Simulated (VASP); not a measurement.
# K3Cd (Pm-3m) in VASP: relaxation of cell and atoms with PBEsol

Aim: the relaxation of cell and atoms of K3Cd with PBEsol.

Program: VASP 6.6.1. These are calculated values, not measurements. Logs are shortened: lines on timing, memory, paths and dates and some standing lists are left out, and cuts for length are marked.

### Step 1. The cell of the first run

Symmetry: Pm-3m, No. 221, cubic system. Conventional cell: a = 5.953 Å, b = 5.953 Å, c = 5.953 Å, α = 90.00°, β = 90.00°, γ = 90.00°. Within 5.5 Å of K (site symmetry 4/mmm) lie 8 K at 4.21 Å and 4 Cd at 4.21 Å. Cd (site symmetry m-3m) has 12 K at 4.21 Å within 5.5 Å.

### Step 2. Relaxation of cell and atoms, PBEsol

Contents of INCAR:

```
SYSTEM = K3Cd
  PREC = Accurate
  ENCUT = 600
  EDIFF = 1E-7
  ISMEAR = -1
  SIGMA = 0.05
  LREAL = .FALSE.
  LASPH = .TRUE.
  NELM = 80
  ALGO = Normal
  ISIF = 3
  LWAVE = .FALSE.
  LCHARG = .FALSE.
  GGA = PS
  IBRION = 2
  NSW = 80
  EDIFFG = -0.01
```

Contents of KPOINTS:

```
Automatic mesh
0
G
  8 8 8
  0 0 0
```

Contents of POSCAR:

```
K3Cd
1.0
    5.9529040000      0.0000000000      0.0000000000
    0.0000000000      5.9529040000      0.0000000000
    0.0000000000      0.0000000000      5.9529040000
K Cd
3 1
Direct
    0.0000000000      0.5000000000      0.5000000000
    0.5000000000      0.0000000000      0.5000000000
    0.5000000000      0.5000000000      0.0000000000
    0.0000000000      0.0000000000      0.0000000000
```

Potentials or basis: VASP PAW PBE potentials, release 64 (K_sv, Cd).

On the command line:

```
> cat potpaw_PBE.64/K_sv/POTCAR potpaw_PBE.64/Cd/POTCAR > POTCAR
> mpirun -np 1 vasp_std > vasp.out
```

OUTCAR:

```text
SYSTEM = K3Cd
   PREC = Accurate
   ENCUT = 600
   EDIFF = 1E-7
   ISMEAR = -1
   LREAL = .FALSE.
   LASPH = .TRUE.
   NELM = 80
   ISIF = 3
   GGA = PS
   IBRION = 2
   NSW = 80
   EDIFFG = -0.01

 ion  position               nearest neighbor table
   1  0.000  0.500  0.500-
   2  0.500  0.000  0.500-
   3  0.500  0.500  0.000-
   4  0.000  0.000  0.000-

  LATTYP: Found a simple cubic cell.
 ALAT       =     5.9529040000

  Lattice vectors:

 A1 = (   5.9529040000,   0.0000000000,   0.0000000000)
 A2 = (   0.0000000000,   5.9529040000,   0.0000000000)
 A3 = (   0.0000000000,   0.0000000000,   5.9529040000)

Analysis of symmetry for initial positions (statically):
=====================================================================
 Subroutine PRICEL returns:
 Original cell was already a primitive cell.

 Routine SETGRP: Setting up the symmetry group for a
 simple cubic supercell.

 Subroutine GETGRP returns: Found 48 space group operations
 (whereof 48 operations were pure point group operations)
 out of a pool of 48 trial point group operations.

The static configuration has the point symmetry O_h .

Analysis of symmetry for dynamics (positions and initial velocities):
=====================================================================
 Subroutine PRICEL returns:
 Original cell was already a primitive cell.

 Routine SETGRP: Setting up the symmetry group for a
 simple cubic supercell.

 Subroutine GETGRP returns: Found 48 space group operations
 (whereof 48 operations were pure point group operations)
 out of a pool of 48 trial point group operations.

The dynamic configuration has the point symmetry O_h .

 Subroutine INISYM returns: Found 48 space group operations
 (whereof 48 operations are pure point group operations),
 and found     1 'primitive' translations

----------------------------------------------------------------------------------------

                                     Primitive cell

  volume of cell :     210.9535

  direct lattice vectors                    reciprocal lattice vectors
     5.952904000  0.000000000  0.000000000     0.167985239  0.000000000  0.000000000
     0.000000000  5.952904000  0.000000000     0.000000000  0.167985239  0.000000000
     0.000000000  0.000000000  5.952904000     0.000000000  0.000000000  0.167985239

  length of vectors
     5.952904000  5.952904000  5.952904000     0.167985239  0.167985239  0.167985239

  position of ions in fractional coordinates (direct lattice)
     0.000000000  0.500000000  0.500000000
     0.500000000  0.000000000  0.500000000
     0.500000000  0.500000000  0.000000000
     0.000000000  0.000000000  0.000000000

  ion indices of the primitive-cell ions
   primitive index   ion index
                 1           1
                 2           2
                 3           3
                 4           4

----------------------------------------------------------------------------------------

 KPOINTS: Automatic mesh

Automatic generation of k-mesh.
 Grid dimensions read from file:
 generate k-points for:    8    8    8

 Generating k-lattice:

  Cartesian coordinates                     Fractional coordinates (reciprocal lattice)
     0.020998155  0.000000000  0.000000000     0.125000000  0.000000000  0.000000000
     0.000000000  0.020998155  0.000000000     0.000000000  0.125000000  0.000000000
     0.000000000  0.000000000  0.020998155     0.000000000  0.000000000  0.125000000

  Length of vectors
     0.020998155  0.020998155  0.020998155

  Shift w.r.t. Gamma in fractional coordinates (k-lattice)
     0.000000000  0.000000000  0.000000000

 Subroutine IBZKPT returns following result:
 ===========================================

 Found     35 irreducible k-points:

 Following reciprocal coordinates:
            Coordinates               Weight
  0.000000  0.000000  0.000000      1.000000
  0.125000  0.000000  0.000000      6.000000
  0.250000  0.000000  0.000000      6.000000
  0.375000  0.000000  0.000000      6.000000
  0.500000  0.000000  0.000000      3.000000
  0.125000  0.125000  0.000000     12.000000
[... 16 lines left out ...]
  0.375000  0.375000  0.125000     24.000000
  0.500000  0.375000  0.125000     24.000000
 [... further k-points ...]
   k-points           NKPTS =     35   k-points in BZ     NKDIM =     35   number of bands    NBANDS=     23
   number of dos      NEDOS =    301   number of ions     NIONS =      4
   total plane-waves  NPLWV = 110592
   dimension x,y,z NGX =    48 NGY =   48 NGZ =   48
   dimension x,y,z NGXF=    96 NGYF=   96 NGZF=   96
   ions per type =               3   1
   NGX,Y,Z   is equivalent  to a cutoff of  13.40, 13.40, 13.40 a.u.
   NGXF,Y,Z  is equivalent  to a cutoff of  26.81, 26.81, 26.81 a.u.
 SYSTEM =  K3Cd
   PREC   = accura    normal or accurate (medium, high low for compatibility)
   ISTART =      0    job   : 0-new  1-cont  2-samecut
   ICHARG =      2    charge: 1-file 2-atom 10-const
   ISPIN  =      1    spin polarized calculation?
   LNONCOLLINEAR =      F non collinear calculations
   LSORBIT =      F    spin-orbit coupling
   LASPH  =      T    aspherical Exc in radial PAW
   ENCUT  =  600.0 eV  44.10 Ry    6.64 a.u.  11.89 11.89 11.89*2*pi/ulx,y,z
   NELM   =     80;   NELMIN=  2; NELMDL= -5     # of ELM steps
   EDIFF  = 0.1E-06   stopping-criterion for ELM
   LREAL  =      F    real-space projection
   EDIFFG = -.1E-01   stopping-criterion for IOM
   NSW    =     80    number of steps for IOM
   IBRION =      2    ionic relax: 0-MD 1-quasi-New 2-CG
   NFREE  =      1    steps in history (QN), initial steepest desc. (CG)
   ISIF   =      3    stress and relaxation
   ISYM   =      2    0-nonsym 1-usesym 2-fastsym
   POTIM  = 0.5000    time-step for ionic-motion
   TEBEG  =    0.0;   TEEND  =   0.0 temperature during run
   PSTRESS=    0.0 pullay stress
   NELECT =      39.0000    total number of electrons
   NUPDOWN=      -1.0000    fix difference up-down
   EMIN   =  10.00;   EMAX   =-10.00  energy-range for DOS
   EFERMI =   0.00;   METHOD = LEGACY
   ISMEAR =    -1;   SIGMA  =   0.05  broadening in eV -4-tet -1-fermi 0-gaus
   EFERMI_NEDOS =   21; number of points for ismear=-14 and -15
   IALGO  =     38    algorithm
   IMIX   =      4    mixing-type and parameters
     AMIX     =   0.40;   BMIX     =  1.00
     AMIX_MAG =   1.60;   BMIX_MAG =  1.00
  volume/ion in A,a.u.               =      52.74       355.90
  Fermi-wavevector in a.u.,A,eV,Ry     =   0.932612  1.762380 11.833863  0.869764
  Thomas-Fermi vector in A             =   2.059227
   LORBIT       =      0    0 simple, 1 ext, 2 COOP (PROOUT), +10 PAW based schemes
   GGA     = PS    functional components
   LHFCALC =     F    Hartree Fock is set to
   AEXX    =    0.0000 exact exchange contribution
   IVDW    =     0    specifies the selected vdW correction
   LEPSILON=     F    determine dielectric tensor
   LRPA    =     F    only Hartree local field effects (RPA)
 conjugate gradient relaxation of ions
 non-spin polarized calculation
  energy-cutoff  :      600.00
  volume of cell :      210.95
 maximum number of plane-waves:      7088
 NGX is ok and might be reduce to    48
   NGX = 23   NGY = 23   NGZ = 23

--------------------------------------- Ionic step        1  -------------------------------------------

 number of electron      39.0000006 magnetization

 Free energy of the ion-electron system (eV)
  ---------------------------------------------------
  ext. energy  EPLUGINS =         0.00000000
  ---------------------------------------------------
  free energy    TOTEN  =        -4.28537223 eV

  energy without entropy =       -4.25671822  energy(sigma->0) =       -4.27104523

------------------------ aborting loop because EDIFF is reached ----------------------------------------

  FORCE on cell =-STRESS in cart. coord.  units (eV):
  Direction    XX          YY          ZZ          XY          YZ          ZX
  --------------------------------------------------------------------------------------
  -------------------------------------------------------------------------------------
  Total       -0.5290993     -0.5290993     -0.5290993     -0.0000000      0.0000000     -0.0000000
  in kB       -4.0184740     -4.0184740     -4.0184740     -0.0000000      0.0000000     -0.0000000
  external PRESSURE =      -4.0184740 kB  Pullay stress =       0.0000000 kB
[... 99 lines left out ...]
  energy  without entropy=       -4.2792809334  energy(sigma->0) =       -4.29323561

--------------------------------------- Ionic step        4  -------------------------------------------

 number of electron      38.9999996 magnetization

 Free energy of the ion-electron system (eV)
  ---------------------------------------------------
  ext. energy  EPLUGINS =         0.00000000
  ---------------------------------------------------
  free energy    TOTEN  =        -4.30763599 eV

  energy without entropy =       -4.27987336  energy(sigma->0) =       -4.29375468

 E-fermi :   0.4749     XC(G=0):  -6.9705

 val. band max:        0.4747511700   @ k =   0.5000   0.5000   0.0000
 cond. band min:       0.4936036952   @ k =   0.5000   0.2500   0.2500
 fundamental gap:      0.0188525252
 Fermi energy:         0.4748683203

 k-point     1 :       0.0000    0.0000    0.0000
  band No.  band energies     occupation
      1     -31.2654      2.00000
      2     -31.2404      2.00000
      3     -31.2404      2.00000
      4     -14.9178      2.00000
      5     -14.9178      2.00000
      6     -14.9178      2.00000
[... 613 lines left out ...]
     22       1.4702      0.00000
     23       2.6884      0.00000

 [... further k-points ...]

------------------------ aborting loop because EDIFF is reached ----------------------------------------

  FORCE on cell =-STRESS in cart. coord.  units (eV):
  Direction    XX          YY          ZZ          XY          YZ          ZX
  --------------------------------------------------------------------------------------
  -------------------------------------------------------------------------------------
  Total        0.0069841      0.0069841      0.0069841     -0.0000000      0.0000000     -0.0000000
  in kB        0.0576219      0.0576219      0.0576219     -0.0000000      0.0000000     -0.0000000
  external PRESSURE =       0.0576219 kB  Pullay stress =       0.0000000 kB
[... 19 lines left out ...]
  FREE ENERGIE OF THE ION-ELECTRON SYSTEM (eV)
  ---------------------------------------------------
  free  energy   TOTEN  =        -4.3076359901 eV

  energy  without entropy=       -4.2798733645  energy(sigma->0) =       -4.29375468

 reached required accuracy - stopping structural energy minimisation
```

It took 14 min on 1 thread of Oxide Virtual Turin-like, shared host; peak memory 0.44 GiB.

Results:

```yaml
Free_energy: -4.3076 eV
Relaxed_volume: 48.55 Å³/atom
Relaxed_cell: a = 5.791 Å, b = 5.791 Å, c = 5.791 Å, α = 90.00°, β = 90.00°, γ = 90.00°
Space_group_after_relaxing_to_0.1_Å: Pm-3m (No. 221)
Energy_gained_by_relaxing: 5.6 meV/atom
Ionic_steps: 4
Pressure_after_relaxing: 0.0 GPa
Band_gap_on_the_k_mesh: zero (an odd number of electrons rules out a gap without spin polarisation)
```

The path:
```tsv
step	energy change (eV)	largest force (eV/Å)	pressure (GPa)	volume (Å³)
1	0.0000	0.0000	-0.40	210.95
2	-0.0090	0.0000	-0.32	206.94
3	-0.0218	0.0000	-0.06	196.61
4	-0.0223	0.0000	0.01	194.19
```

Final structure:
```
K Cd
1.0
     5.79088    0.00000    0.00000
     0.00000    5.79088    0.00000
     0.00000    0.00000    5.79088
K Cd
3 1
Cartesian
  0.0000 2.8954 2.8954
  2.8954 0.0000 2.8954
  2.8954 2.8954 0.0000
  0.0000 0.0000 0.0000
```

Caveat: the PAW data sets were made with another functional, which shifts forces and pressure a little.
